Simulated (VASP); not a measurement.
# AgPt3 (Pm-3m) in VASP: a series of runs, part 2 of 3

VASP 6.6.1. Earlier steps stand in the parts before.

## Step 3: Single point, r2SCAN

This run uses another cell than the first one, of 14.04 Å³/atom, 1.029 times its volume.

Input file POSCAR:

```
AgPt3
1.0
    3.8293962013      0.0000000000      0.0000000000
    0.0000000000      3.8293962013      0.0000000000
    0.0000000000      0.0000000000      3.8293962013
Ag Pt
1 3
Direct
    0.0000000000      0.0000000000      0.0000000000
    0.0000000000      0.5000000000      0.5000000000
    0.5000000000      0.0000000000      0.5000000000
    0.5000000000      0.5000000000      0.0000000000
```

Input file INCAR.step1:

```
SYSTEM = AgPt3
ALGO     = Normal         ! electronic algorithm
EDIFF    = 1E-4           ! SCF threshold, eV
ENCUT    = 520            ! plane-wave cutoff, eV
GGA      = PE             ! functional
ISMEAR   = 1              ! smearing method
LASPH    = .True.         ! aspherical terms in the spheres
LCHARG   = .False.        ! write CHGCAR
LREAL    = .False.        ! projectors in reciprocal space
LWAVE    = .True.         ! write WAVECAR
NBANDS   = 28             ! bands
NELM     = 100            ! most SCF steps
PREC     = Accurate       ! precision mode
SIGMA    = 0.1            ! smearing width, eV
```

Input file INCAR.step2:

```
SYSTEM = AgPt3
ALGO     = Normal         ! electronic algorithm
EDIFF    = 1E-7           ! SCF threshold, eV
ENCUT    = 520            ! plane-wave cutoff, eV
ISIF     = 2              ! what is computed and relaxed
ISMEAR   = 1              ! smearing method
ISTART   = 1            
LASPH    = .True.         ! aspherical terms in the spheres
LCHARG   = .True.         ! write CHGCAR
LELF     = .True.         ! ELF
LMIXTAU  = .True.       
LREAL    = .False.        ! projectors in reciprocal space
LVHAR    = .True.       
LWAVE    = .False.        ! write WAVECAR
METAGGA  = R2SCAN         ! meta-GGA
NBANDS   = 28             ! bands
NELM     = 100            ! most SCF steps
PREC     = Accurate       ! precision mode
SIGMA    = 0.1            ! smearing width, eV
```

Input file KPOINTS:

```
k-points
0
Gamma
  6 6 6
  0 0 0
```

Potentials or basis: VASP PAW PBE potentials, release 64 (Ag, Pt).

Command:

```
> cat potpaw_PBE.64/Ag/POTCAR potpaw_PBE.64/Pt/POTCAR > POTCAR
> cp INCAR.step1 INCAR
> mpirun -np 1 vasp_std > vasp.out
> cp INCAR.step2 INCAR
> mpirun -np 1 vasp_std > vasp.out
```

OUTCAR:

```text
SYSTEM = AgPt3
   EDIFF = 1E-7
   ENCUT = 520
   ISIF = 2
   ISMEAR = 1
   ISTART = 1
   LASPH = .True.
   LREAL = .False.
   METAGGA = R2SCAN
   NELM = 100
   PREC = Accurate

 ion  position               nearest neighbor table
   1  0.000  0.000  0.000-   2 2.71   3 2.71   4 2.71   2 2.71   3 2.71   2 2.71   4 2.71   2 2.71
                             3 2.71   4 2.71   3 2.71   4 2.71
   2  0.000  0.500  0.500-   1 2.71   3 2.71   4 2.71   1 2.71   4 2.71   1 2.71   3 2.71   1 2.71
                             3 2.71   4 2.71   4 2.71   3 2.71
   3  0.500  0.000  0.500-   1 2.71   2 2.71   4 2.71   1 2.71   4 2.71   2 2.71   4 2.71   4 2.71
                             1 2.71   2 2.71   1 2.71   2 2.71
   4  0.500  0.500  0.000-   1 2.71   2 2.71   3 2.71   2 2.71   3 2.71   1 2.71   3 2.71   3 2.71
                             1 2.71   2 2.71   2 2.71   1 2.71

  LATTYP: Found a simple cubic cell.
 ALAT       =     3.8293962013

  Lattice vectors:

 A1 = (   3.8293962013,   0.0000000000,   0.0000000000)
 A2 = (   0.0000000000,   3.8293962013,   0.0000000000)
 A3 = (   0.0000000000,   0.0000000000,   3.8293962013)

Analysis of symmetry for initial positions (statically):
=====================================================================
 Subroutine PRICEL returns:
 Original cell was already a primitive cell.

 Routine SETGRP: Setting up the symmetry group for a
 simple cubic supercell.

 Subroutine GETGRP returns: Found 48 space group operations
 (whereof 48 operations were pure point group operations)
 out of a pool of 48 trial point group operations.

The static configuration has the point symmetry O_h .

Analysis of symmetry for dynamics (positions and initial velocities):
=====================================================================
 Subroutine PRICEL returns:
 Original cell was already a primitive cell.

 Routine SETGRP: Setting up the symmetry group for a
[... 122 lines left out ...]
   IALGO  =     38    algorithm
   IMIX   =      4    mixing-type and parameters
     AMIX     =   0.40;   BMIX     =  1.00
     AMIX_MAG =   1.60;   BMIX_MAG =  1.00
  volume/ion in A,a.u.               =      14.04        94.74
  Fermi-wavevector in a.u.,A,eV,Ry     =   1.474141  2.785723 29.566724  2.173093
  Thomas-Fermi vector in A             =   2.588949
   LORBIT       =      0    0 simple, 1 ext, 2 COOP (PROOUT), +10 PAW based schemes
   METAGGA = R2SCAN    functional components
   LHFCALC =     F    Hartree Fock is set to
   AEXX    =    0.0000 exact exchange contribution
   IVDW    =     0    specifies the selected vdW correction
   LEPSILON=     F    determine dielectric tensor
   LRPA    =     F    only Hartree local field effects (RPA)
 non-spin polarized calculation
 Methfessel and Paxton  Order N= 1 SIGMA  =   0.10
  energy-cutoff  :      520.00
  volume of cell :       56.16
 maximum number of plane-waves:      1532
   NGX = 15   NGY = 15   NGZ = 15

 number of electron      40.9999994 magnetization

 Free energy of the ion-electron system (eV)
  ---------------------------------------------------
  ext. energy  EPLUGINS =         0.00000000
  ---------------------------------------------------
  free energy    TOTEN  =      -175.18590750 eV

  energy without entropy =     -175.18234384  energy(sigma->0) =     -175.18471961

 E-fermi :  11.9244     XC(G=0): -14.9337

 val. band max:       11.8901992823   @ k =   0.5000   0.3333   0.1667
 cond. band min:      11.9383396469   @ k =   0.5000   0.1667   0.1667
 fundamental gap:      0.0481403646
 Fermi energy:        11.9243858570

 k-point     1 :       0.0000    0.0000    0.0000
  band No.  band energies     occupation
      1       1.2340      2.00000
      2       3.9927      2.00000
      3       3.9927      2.00000
      4       4.1193      2.00000
      5       4.4149      2.00000
      6       4.4149      2.00000
[... 609 lines left out ...]
     27      18.1873      0.00000
     28      20.1406      0.00000

------------------------ aborting loop because EDIFF is reached ----------------------------------------

  FORCE on cell =-STRESS in cart. coord.  units (eV):
  Direction    XX          YY          ZZ          XY          YZ          ZX
  --------------------------------------------------------------------------------------
  -------------------------------------------------------------------------------------
  Total       11.6055833     11.6055833     11.6055833     -0.0000000     -0.0000000      0.0000000
  in kB      331.1209432    331.1209432    331.1209432     -0.0000000     -0.0000000      0.0000000
  external PRESSURE =     331.1209432 kB  Pullay stress =       0.0000000 kB

 VOLUME and BASIS-vectors are now :
 -----------------------------------------------------------------------------
  energy-cutoff  :      520.00
  volume of cell :       56.16
      direct lattice vectors                 reciprocal lattice vectors
     3.829396201  0.000000000  0.000000000     0.261137774  0.000000000  0.000000000
     0.000000000  3.829396201  0.000000000     0.000000000  0.261137774  0.000000000
     0.000000000  0.000000000  3.829396201     0.000000000  0.000000000  0.261137774

 POSITION                                       TOTAL-FORCE (eV/Angst)
 -----------------------------------------------------------------------------------
      0.00000      0.00000      0.00000         0.000000      0.000000      0.000000
      0.00000      1.91470      1.91470         0.000000      0.000000      0.000000
      1.91470      0.00000      1.91470         0.000000      0.000000      0.000000
      1.91470      1.91470      0.00000         0.000000      0.000000      0.000000
 -----------------------------------------------------------------------------------
    total drift:                                0.000000      0.000000      0.000000

  FREE ENERGIE OF THE ION-ELECTRON SYSTEM (eV)
  ---------------------------------------------------
  free  energy   TOTEN  =      -175.1859074958 eV

  energy  without entropy=     -175.1823438447  energy(sigma->0) =     -175.18471961
```

OUTCAR.step1:

```text
SYSTEM = AgPt3
   EDIFF = 1E-4
   ENCUT = 520
   GGA = PE
   ISMEAR = 1
[... 846 lines left out ...]
      0.00000      0.00000      0.00000         0.000000      0.000000      0.000000
      0.00000      1.91470      1.91470         0.000000      0.000000      0.000000
      1.91470      0.00000      1.91470         0.000000      0.000000      0.000000
      1.91470      1.91470      0.00000         0.000000      0.000000      0.000000
 -----------------------------------------------------------------------------------
    total drift:                                0.000000      0.000000      0.000000

  FREE ENERGIE OF THE ION-ELECTRON SYSTEM (eV)
  ---------------------------------------------------
  free  energy   TOTEN  =       -20.0617687312 eV

  energy  without entropy=      -20.0594538026  energy(sigma->0) =      -20.06099709
```

OSZICAR.step1:

```text
N       E                     dE             d eps       ncg     rms          rms(c)
DAV:   1     0.271316047842E+03    0.27132E+03   -0.20920E+04  1128   0.142E+03
DAV:   2    -0.135435117052E+02   -0.28486E+03   -0.27495E+03  1248   0.335E+02
DAV:   3    -0.213544905292E+02   -0.78110E+01   -0.77332E+01  1260   0.560E+01
DAV:   4    -0.214088519901E+02   -0.54361E-01   -0.54337E-01  1188   0.472E+00
DAV:   5    -0.214093779595E+02   -0.52597E-03   -0.52596E-03  1204   0.511E-01    0.281E+01
DAV:   6    -0.202328343511E+02    0.11765E+01   -0.22847E+00  1176   0.154E+01    0.159E+01
DAV:   7    -0.201090639487E+02    0.12377E+00   -0.68702E-01  1168   0.876E+00    0.475E+00
DAV:   8    -0.200676775258E+02    0.41386E-01   -0.15518E-01  1160   0.640E+00    0.211E+00
DAV:   9    -0.200619567528E+02    0.57208E-02   -0.26859E-02  1168   0.152E+00    0.202E-01
DAV:  10    -0.200617528040E+02    0.20395E-03   -0.51377E-04  1152   0.310E-01    0.589E-02
DAV:  11    -0.200617687312E+02   -0.15927E-04   -0.65854E-05   620   0.642E-02
   1 F= -.20061769E+02 E0= -.20060997E+02  d E =-.231493E-02
```

Wall time 96 s (1 thread of AMD EPYC 7R43 (Zen 3), shared host); peak memory 0.15 GiB.

What came out:

```
Free energy            : -175.1859 eV
Pressure               : 33.1 GPa
Band gap on the k mesh : none (metal or under the smearing width)
```

Caveat: the pressure on the cell as given is tens of GPa; the PAW data sets were made with another functional, which shifts forces and pressure a little. Spin-orbit coupling is left out, which matters for the levels of Pt.

## Step 4: Single point, r2SCAN

This run uses another cell than the first one, of 14.43 Å³/atom, 1.058 times its volume.

Input file POSCAR:

```
AgPt3
1.0
    3.8650205372      0.0000000000      0.0000000000
    0.0000000000      3.8650205372      0.0000000000
    0.0000000000      0.0000000000      3.8650205372
Ag Pt
1 3
Direct
    0.0000000000      0.0000000000      0.0000000000
    0.0000000000      0.5000000000      0.5000000000
    0.5000000000      0.0000000000      0.5000000000
    0.5000000000      0.5000000000      0.0000000000
```

Input file INCAR.step1:

```
SYSTEM = AgPt3
PREC     = Accurate       ! precision mode
ENCUT    = 520            ! plane-wave cutoff, eV
ISMEAR   = 1              ! smearing method
SIGMA    = 0.1            ! smearing width, eV
LREAL    = .False.        ! projectors in reciprocal space
LASPH    = .True.         ! aspherical terms in the spheres
NELM     = 100            ! most SCF steps
NBANDS   = 28             ! bands
GGA      = PE             ! functional
ALGO     = Normal         ! electronic algorithm
EDIFF    = 1E-4           ! SCF threshold, eV
LWAVE    = .True.         ! write WAVECAR
LCHARG   = .False.        ! write CHGCAR
```

Input file INCAR.step2:

```
SYSTEM = AgPt3
PREC     = Accurate       ! precision mode
ENCUT    = 520            ! plane-wave cutoff, eV
EDIFF    = 1E-6           ! SCF threshold, eV
ISMEAR   = 1              ! smearing method
SIGMA    = 0.1            ! smearing width, eV
LREAL    = .False.        ! projectors in reciprocal space
LASPH    = .True.         ! aspherical terms in the spheres
NELM     = 100            ! most SCF steps
ALGO     = Normal         ! electronic algorithm
ISIF     = 2              ! what is computed and relaxed
LWAVE    = .False.        ! write WAVECAR
LCHARG   = .False.        ! write CHGCAR
METAGGA  = R2SCAN         ! meta-GGA
LMIXTAU  = .True.       
NBANDS   = 28             ! bands
ISTART   = 1
```

Input file KPOINTS:

```
regular mesh
0
Gamma
  6 6 6
  0 0 0
```

Command:

```
> cat potpaw_PBE.64/Ag/POTCAR potpaw_PBE.64/Pt/POTCAR > POTCAR
> cp INCAR.step1 INCAR
> mpirun -np 1 vasp_std > vasp.out
> cp INCAR.step2 INCAR
> mpirun -np 1 vasp_std > vasp.out
```

Wall time 1.8 min (1 thread of AMD EPYC 7R43 (Zen 3), shared host); peak memory 0.15 GiB.

The run converged. Its results:

```
Free energy            : -175.4618 eV
Pressure               : 22.9 GPa
Band gap on the k mesh : none (metal or under the smearing width)
```

Levels at points of the mesh, in eV from the Fermi level:
```tsv
k point	band 18	band 19	band 20	band 21	band 22	band 23
(0.00, 0.00, 0.00)	0.25	0.81	0.81	0.81	2.09	2.09
(0.50, 0.00, 0.00)	-2.10	-1.99	-0.83	-0.79	0.81	8.21
(0.50, 0.50, 0.00)	-2.63	-1.70	-1.59	0.44	1.72	2.33
(0.50, 0.50, 0.50)	-0.33	-0.27	-0.27	-0.27	0.29	0.29
```

Caveat: so large a pressure means that the cell lies far from this level's equilibrium, or that cutoff or potentials fall short; the potentials were made for another functional, which shifts forces and pressure.

[end of part 2 of 3]
